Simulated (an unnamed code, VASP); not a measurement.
# TiNi in two plane-wave programs

Wanted: the spread between two codes on one cell, functional and k mesh. The cell comes out of the VASP series on this material, whose earlier steps may have relaxed, scaled or displaced it; both programs get it as it stands.

Program: the unnamed code. Level of theory: plane waves, with VASP 6.6.1 beside it; relaxation of cell and atoms at PBEsol with D3(BJ). Results are calculated unless marked as measured.

## (1) The starting structure

Symmetry: P2_1/m, No. 11, monoclinic system. Conventional cell: a = 2.827 Å, b = 3.962 Å, c = 4.595 Å, α = 90.00°, β = 99.43°, γ = 90.00°. Ni has 7 Ti at 2.46 to 2.55 Å and 2 Ni at 2.52 Å nearest. Ti has 7 Ni at 2.46 to 2.55 Å nearest. Farther neighbours are not listed.

Structure file:

```cif
data_structure
_symmetry_space_group_name_H-M 'P2_1/m'
_symmetry_Int_Tables_number 11
_cell_length_a 2.8265
_cell_length_b 3.9622
_cell_length_c 4.5948
_cell_angle_alpha 90.000
_cell_angle_beta 99.432
_cell_angle_gamma 90.000
_cell_volume 50.76
loop_
_atom_site_label
_atom_site_type_symbol
_atom_site_symmetry_multiplicity
_atom_site_Wyckoff_symbol
_atom_site_fract_x
_atom_site_fract_y
_atom_site_fract_z
_atom_site_occupancy
Ni1 Ni 2 e 0.04777 0.75000 0.17241 1
Ti1 Ti 2 e 0.59743 0.25000 0.28691 1
```

## (2) VASP: relaxation of cell and atoms, PBEsol with D3(BJ)

The relaxed volume is the usual yardstick between codes: its relative difference is about their pressure difference at one cell divided by the bulk modulus.

Lines of VASP's logs that name or quote its potential files are left out.

The input, INCAR:

```
SYSTEM = TiNi
PREC = Accurate
ENCUT = 450
EDIFF = 1E-06
NELM = 100
ISMEAR = 1
SIGMA = 0.15
LREAL = .FALSE.
ALGO = Normal
GGA = PS
IVDW = 12
NBANDS = 33
ISPIN = 2
MAGMOM = 1 1 1 1
LASPH = .TRUE.
LMAXMIX = 4
LORBIT = 11
LWAVE = .FALSE.
LCHARG = .FALSE.
KPAR = 8
IBRION = 2
NSW = 50
ISIF = 3
EDIFFG = -0.006
```

The input, POSCAR:

```
TiNi
1.0
    2.8262689358      0.0000000000     -0.0377521092
    0.0000000000      3.9622292655      0.0000000000
   -0.6923666458      0.0000000000      4.5423080742
Ni Ti
2 2
Direct
    0.0477741109      0.7500000000      0.1724129195
    0.9522258891      0.2500000000      0.8275870805
    0.5974290154      0.2500000000      0.2869139714
    0.4025709846      0.7500000000      0.7130860286
```

The input, KPOINTS:

```
Automatic mesh
0
Gamma
12 10 8
0 0 0
```

PAW data sets: Ni and Ti_sv (PBE family, release 64).

Launch:

```sh
mpirun -np 8 vasp_std
```

Numbers of over 12 decimals in the logs are rounded to 6 here.

Log:

```text
[banner, memory and clock lines left out]
running    8 mpi-ranks, on    1 nodes
 distrk:  each k-point on    1 cores,    8 groups
 distr:  one band on    1 cores,    1 groups

 POSCAR found type information on POSCAR NiTi
 POSCAR found :  2 types and       4 ions
|                                                                             |
|           W    W    AA    RRRRR   N    N  II  N    N   GGGG   !!!           |
|           W    W   A  A   R    R  NN   N  II  NN   N  G    G  !!!           |
|           W    W  A    A  R    R  N N  N  II  N N  N  G       !!!           |
|           W WW W  AAAAAA  RRRRR   N  N N  II  N  N N  G  GGG   !            |
|           WW  WW  A    A  R   R   N   NN  II  N   NN  G    G                |
|           W    W  A    A  R    R  N    N  II  N    N   GGGG   !!!           |
|                                                                             |
|     For optimal performance we recommend to set                             |
|       NCORE = 2 up to number-of-cores-per-socket                            |
|     NCORE specifies how many cores store one orbital (NPAR=cpu/NCORE).      |
|     This setting can greatly improve the performance of VASP for DFT.       |
|     The default, NCORE=1 might be grossly inefficient on modern             |
|     multi-core architectures or massively parallel machines. Do your        |
|     Unfortunately you need to use the default for GW and RPA                |
|     calculations (for HF NCORE is supported but not extensively tested      |
|     yet).                                                                   |
|                                                                             |

|                                                                             |
|               ----> ADVICE to this user running VASP <----                  |
|                                                                             |
|     You enforced a specific xc type in the INCAR file but a different       |
|     [... a line on the potential file left out ...]
|     I HOPE YOU KNOW WHAT YOU ARE DOING!                                     |
|                                                                             |

 LDA part: xc-table for (Slater+PW92), standard interpolation
 POSCAR, INCAR and KPOINTS ok, starting setup
 FFT: planning ... GRIDC
 FFT: planning ... GRID_SOFT
 FFT: planning ... GRID
 WAVECAR not read
 entering main loop
       N       E                     dE             d eps       ncg     rms          rms(c)
DAV:   1     0.416394465073E+03    0.41639E+03   -0.18967E+04 39952   0.165E+03
DAV:   2     0.132859508085E+02   -0.40311E+03   -0.38789E+03 40066   0.427E+02
DAV:   3    -0.313545000949E+02   -0.44640E+02   -0.43165E+02 60890   0.138E+02
DAV:   4    -0.349195683674E+02   -0.35651E+01   -0.35215E+01 53576   0.326E+01
DAV:   5    -0.350693183208E+02   -0.14975E+00   -0.14972E+00 51428   0.601E+00    0.242E+01
DAV:   6    -0.334241526794E+02    0.16452E+01   -0.37911E+01 45142   0.750E+01    0.160E+01
DAV:   7    -0.327991621890E+02    0.62499E+00   -0.25727E+01 55299   0.584E+01    0.195E+01
DAV:   8    -0.305806939068E+02    0.22185E+01   -0.78327E+00 53103   0.361E+01    0.321E+00
DAV:   9    -0.305297859580E+02    0.50908E-01   -0.52591E-01 55859   0.800E+00    0.184E+00
DAV:  10    -0.305374722422E+02   -0.76863E-02   -0.83394E-02 46917   0.192E+00    0.139E+00
DAV:  11    -0.305356248469E+02    0.18474E-02   -0.21346E-02 56729   0.168E+00    0.397E-01
DAV:  12    -0.305348632042E+02    0.76164E-03   -0.19972E-03 46277   0.415E-01    0.252E-01
DAV:  13    -0.305343018955E+02    0.56131E-03   -0.11157E-03 51203   0.298E-01    0.938E-02
DAV:  14    -0.305341772816E+02    0.12461E-03   -0.21856E-04 56013   0.139E-01    0.249E-02
DAV:  15    -0.305341769732E+02    0.30840E-06   -0.24452E-05 41719   0.389E-02    0.110E-02
DAV:  16    -0.305341766935E+02    0.27969E-06   -0.94802E-07 26113   0.994E-03
   1 F= -.32795150E+02 E0= -.32796292E+02  d E =-.327951E+02  mag=     0.0001
[... from here on, the cycles between the ionic steps are left out ...]
   2 F= -.32794989E+02 E0= -.32796106E+02  d E =0.160986E-03  mag=     0.0000
   3 F= -.32795173E+02 E0= -.32796309E+02  d E =-.238848E-04  mag=    -0.0000
   4 F= -.32795218E+02 E0= -.32796342E+02  d E =-.445300E-04  mag=    -0.0000
   5 F= -.32795225E+02 E0= -.32796339E+02  d E =-.513057E-04  mag=    -0.0000
   6 F= -.32795218E+02 E0= -.32796344E+02  d E =0.713878E-05  mag=    -0.0000
   7 F= -.32795225E+02 E0= -.32796347E+02  d E =-.420995E-06  mag=    -0.0000
   8 F= -.32795226E+02 E0= -.32796343E+02  d E =-.169341E-05  mag=    -0.0000
 curvature:  -0.04 expect dE=-0.402E-05 dE for cont linesearch -0.291E-05
 ZBRENT: interpolating
 opt :   0.0931  next Energy=   -32.795226 (dE=-0.137E-05)
 bond charge predicted
       N       E                     dE             d eps       ncg     rms          rms(c)
DAV:   1    -0.305327197951E+02    0.32094E-03   -0.25211E-04 42964   0.192E-01    0.376E-02
DAV:   2    -0.305327618513E+02   -0.42056E-04   -0.29163E-04 45765   0.214E-01    0.782E-02
DAV:   3    -0.305327053264E+02    0.56525E-04   -0.16585E-04 53989   0.173E-01    0.112E-02
DAV:   4    -0.305327048880E+02    0.43832E-06   -0.60122E-06 44901   0.174E-02
   9 F= -.32795226E+02 E0= -.32796340E+02  d E =-.918166E-06  mag=     0.0000
 curvature:  -0.02 expect dE=-0.323E-06 dE for cont linesearch -0.143E-06
 trial: gam= 0.00000 g(F)=  0.231E-05 g(S)=  0.154E-04 ort =-0.155E-04 (trialstep = 0.827E+00)
 search vector abs. value=  0.177E-04
 reached required accuracy - stopping structural energy minimisation
```

Hardware: 8 MPI ranks of AMD EPYC 9R45 (Zen 5), shared host.

Parts of OUTCAR (step 2):

```text
ion  position               nearest neighbor table
   1  0.048  0.750  0.172-   3 2.46   3 2.46   4 2.48   3 2.52   3 2.52   4 2.52   2 2.52   2 2.52
                             4 2.55
   2  0.952  0.250  0.828-   4 2.46   4 2.46   3 2.48   4 2.52   4 2.52   3 2.52   1 2.52   1 2.52
                             3 2.55
   3  0.597  0.250  0.287-   1 2.46   1 2.46   2 2.48   1 2.52   1 2.52   2 2.52   2 2.55   4 2.90
                             4 2.90
   4  0.403  0.750  0.713-   2 2.46   2 2.46   1 2.48   2 2.52   2 2.52   1 2.52   1 2.55   3 2.90
                             3 2.90

  LATTYP: Found a simple monoclinic cell.
 ALAT       =     2.8265210629
 B/A-ratio  =     1.4018042595
 C/A-ratio  =     1.6255928703
 COS(beta)  =    -0.1638761686

 Subroutine GETGRP returns: Found  4 space group operations
 (whereof  2 operations were pure point group operations)

The static configuration has the point symmetry S_2 .
 The point group associated with its full space group is C_2h.

 Found    300 irreducible k-points:

   k-points           NKPTS =    300   k-points in BZ     NKDIM =    300   number of bands    NBANDS=     33

   dimension x,y,z NGX =    20 NGY =   28 NGZ =   32
   dimension x,y,z NGXF=    40 NGYF=   56 NGZF=   64

   ENCUT  =  450.0 eV  33.07 Ry    5.75 a.u.   4.89  6.85  7.95*2*pi/ulx,y,z

   NELECT =      44.0000    total number of electrons

 k-points in reciprocal lattice and weights: Automatic mesh
   0.00000000  0.00000000  0.00000000       0.001
   0.08333333  0.00000000  0.00000000       0.002
   0.16666667  0.00000000  0.00000000       0.002
   0.25000000  0.00000000 -0.00000000       0.002
   0.33333333  0.00000000  0.00000000       0.002
   0.41666667  0.00000000 -0.00000000       0.002
   0.50000000  0.00000000 -0.00000000       0.001
   0.00000000  0.10000000  0.00000000       0.002
   0.08333333  0.10000000  0.00000000       0.004
[...]
0.41666667  0.50000000  0.50000000       0.002
   0.50000000  0.50000000  0.50000000       0.001

 Edisp (eV)   -2.26218

 average (electrostatic) potential at core
       1 -81.5437       2 -81.5437       3 -70.6537       4 -70.6537

 E-fermi :  10.0238

 spin component 1
 k-point     1 :       0.0000    0.0000    0.0000
  band No.  band energies     occupation
    ...
     17       7.8908      1.00000
     18       8.2184      1.00000
     19       8.3095      1.00000
     20       8.3834      1.00000
     21       9.5278      1.00002
     22      10.1794     -0.02860
     23      10.4074     -0.00089
     24      10.4094     -0.00084
     25      11.5613     -0.00000
     26      12.2178     -0.00000
    ...

 k-point     2 :       0.0833    0.0000    0.0000
  band No.  band energies     occupation
    ...
     17       7.8623      1.00000
     18       8.1645      1.00000
     19       8.2904      1.00000
     20       8.4105      1.00000
     21       9.4510      1.00000
     22      10.2102     -0.03541
     23      10.3632     -0.00312
     24      10.5072     -0.00003
     25      11.0268     -0.00000
     26      12.1138     -0.00000
    ...

 k-point     3 :       0.1667    0.0000    0.0000
  band No.  band energies     occupation
    ...
     18       8.0527      1.00000
     19       8.2275      1.00000
     20       8.5105      1.00000
     21       9.2777      1.00000
     22       9.9461      0.87959
     23      10.2851     -0.01675
     24      10.6156     -0.00000
     25      10.8374     -0.00000
     26      11.9130     -0.00000
     27      12.0246     -0.00000
    ...

 k-point     4 :       0.2500    0.0000   -0.0000
  band No.  band energies     occupation
    ...
     18       8.0060      1.00000
     19       8.1170      1.00000
     20       8.6872      1.00000
     21       9.1144      1.00000
     22       9.2761      1.00000
     23      10.3563     -0.00373
     24      10.5587     -0.00000
     25      11.3923     -0.00000
     26      11.7188     -0.00000
     27      11.7194     -0.00000
    ...

 k-point     5 :       0.3333    0.0000    0.0000
  band No.  band energies     occupation
    ...
     18       7.9799      1.00000
     19       8.1300      1.00000
     20       8.7544      1.00000
     21       8.8520      1.00000
     22       9.0656      1.00000
     23      10.2959     -0.01389
     24      10.5187     -0.00002
     25      11.4923     -0.00000
     26      11.5482     -0.00000
     27      12.0737     -0.00000
    ...

 k-point     6 :       0.4167    0.0000   -0.0000
  band No.  band energies     occupation
    ...
     18       7.8646      1.00000
     19       8.4430      1.00000
     20       8.4524      1.00000
     21       8.8331      1.00000
     22       9.2551      1.00000
     23      10.0328      0.44900
     24      10.4751     -0.00009
     25      11.2143     -0.00000
     26      11.4956     -0.00000
     27      12.0498     -0.00000
    ...

 Edisp (eV)   -2.26252

  Total      -0.01670    -0.02186    -0.02054     0.00000     0.00000     0.00691
  in kB      -0.52732    -0.69047    -0.64888     0.00000     0.00000     0.21818
  external pressure =       -0.62 kB  Pullay stress =        0.00 kB

  energy-cutoff  :      450.00
  volume of cell :       50.73
      direct lattice vectors                 reciprocal lattice vectors
     2.825444392  0.000000000 -0.040363470     0.354703603  0.000000000  0.054388440
     0.000000000  3.962007295  0.000000000     0.000000000  0.252397314  0.000000000
    -0.696372207  0.000000000  4.541511599     0.003152490  0.000000000  0.220674391

 POSITION                                       TOTAL-FORCE (eV/Angst)
 -----------------------------------------------------------------------------------
      0.01466      2.97151      0.78222         0.002911      0.000000      0.001269
      2.11441      0.99050      3.71893        -0.002911      0.000000     -0.001269
      1.48715      0.99050      1.27764        -0.000141     -0.000000     -0.003716
      0.64192      2.97151      3.22351         0.000141      0.000000      0.003716
 -----------------------------------------------------------------------------------
    total drift:                               -0.000000      0.000000      0.000000

  FREE ENERGIE OF THE ION-ELECTRON SYSTEM (eV)
  ---------------------------------------------------
  free  energy   TOTEN  =       -32.7952256900 eV

  energy  without entropy=      -32.7985696818  energy(sigma->0) =      -32.79634035

 reached required accuracy - stopping structural energy minimisation

 total charge
# of ion       s       p       d       tot
------------------------------------------
    1        0.622   0.579   8.335   9.535
    2        0.622   0.579   8.335   9.535
    3        2.252   6.183   1.920  10.355
    4        2.252   6.183   1.920  10.355
--------------------------------------------------
tot          5.748  13.522  20.509  39.780

 magnetization (x)
# of ion       s       p       d       tot
------------------------------------------
    1        0.000   0.000   0.000   0.000
    2        0.000   0.000   0.000   0.000
    3        0.000  -0.000  -0.000   0.000
    4        0.000  -0.000  -0.000   0.000
--------------------------------------------------
tot          0.000   0.000   0.000   0.000

[... 1 further part left out ...]
```

CONTCAR:

```
TiNi
   1.00000000000000
     2.8254443919935164    0.0000000000000000   -0.0403634696202144
     0.0000000000000000    3.9620072953199079    0.0000000000000000
    -0.6963722072441683    0.0000000000000000    4.5415115992056814
  Ni              Ti
     2     2
Direct
     0.0477440975645548    0.7500000000000000    0.1726623378494329
     0.9522559024354453    0.2500000000000000    0.8273376621505671
     0.5969862049127247    0.2500000000000000    0.2866312967960895
     0.4030137950872752    0.7500000000000000    0.7133687032039105
```

Dispersion corrections of this kind ignore metallic screening and tend to overbind metals. The run keeps the 4 symmetry operations of its start, so it cannot find a distortion of lower symmetry.

(Continued in part 2 of 2.)

[Lines on the potential files, build, host, timing and source positions are cut from VASP's logs without a mark.]

[Logs are printed without paths, hosts, clocks, repeated set-up lines and the standing remarks that a program may print on its own settings, such as how far it seeks lower states.]

[Hosts, paths, dates, database ids (printed as entryN), source tags and the programs' standing remarks are cut or masked in the printed files.]
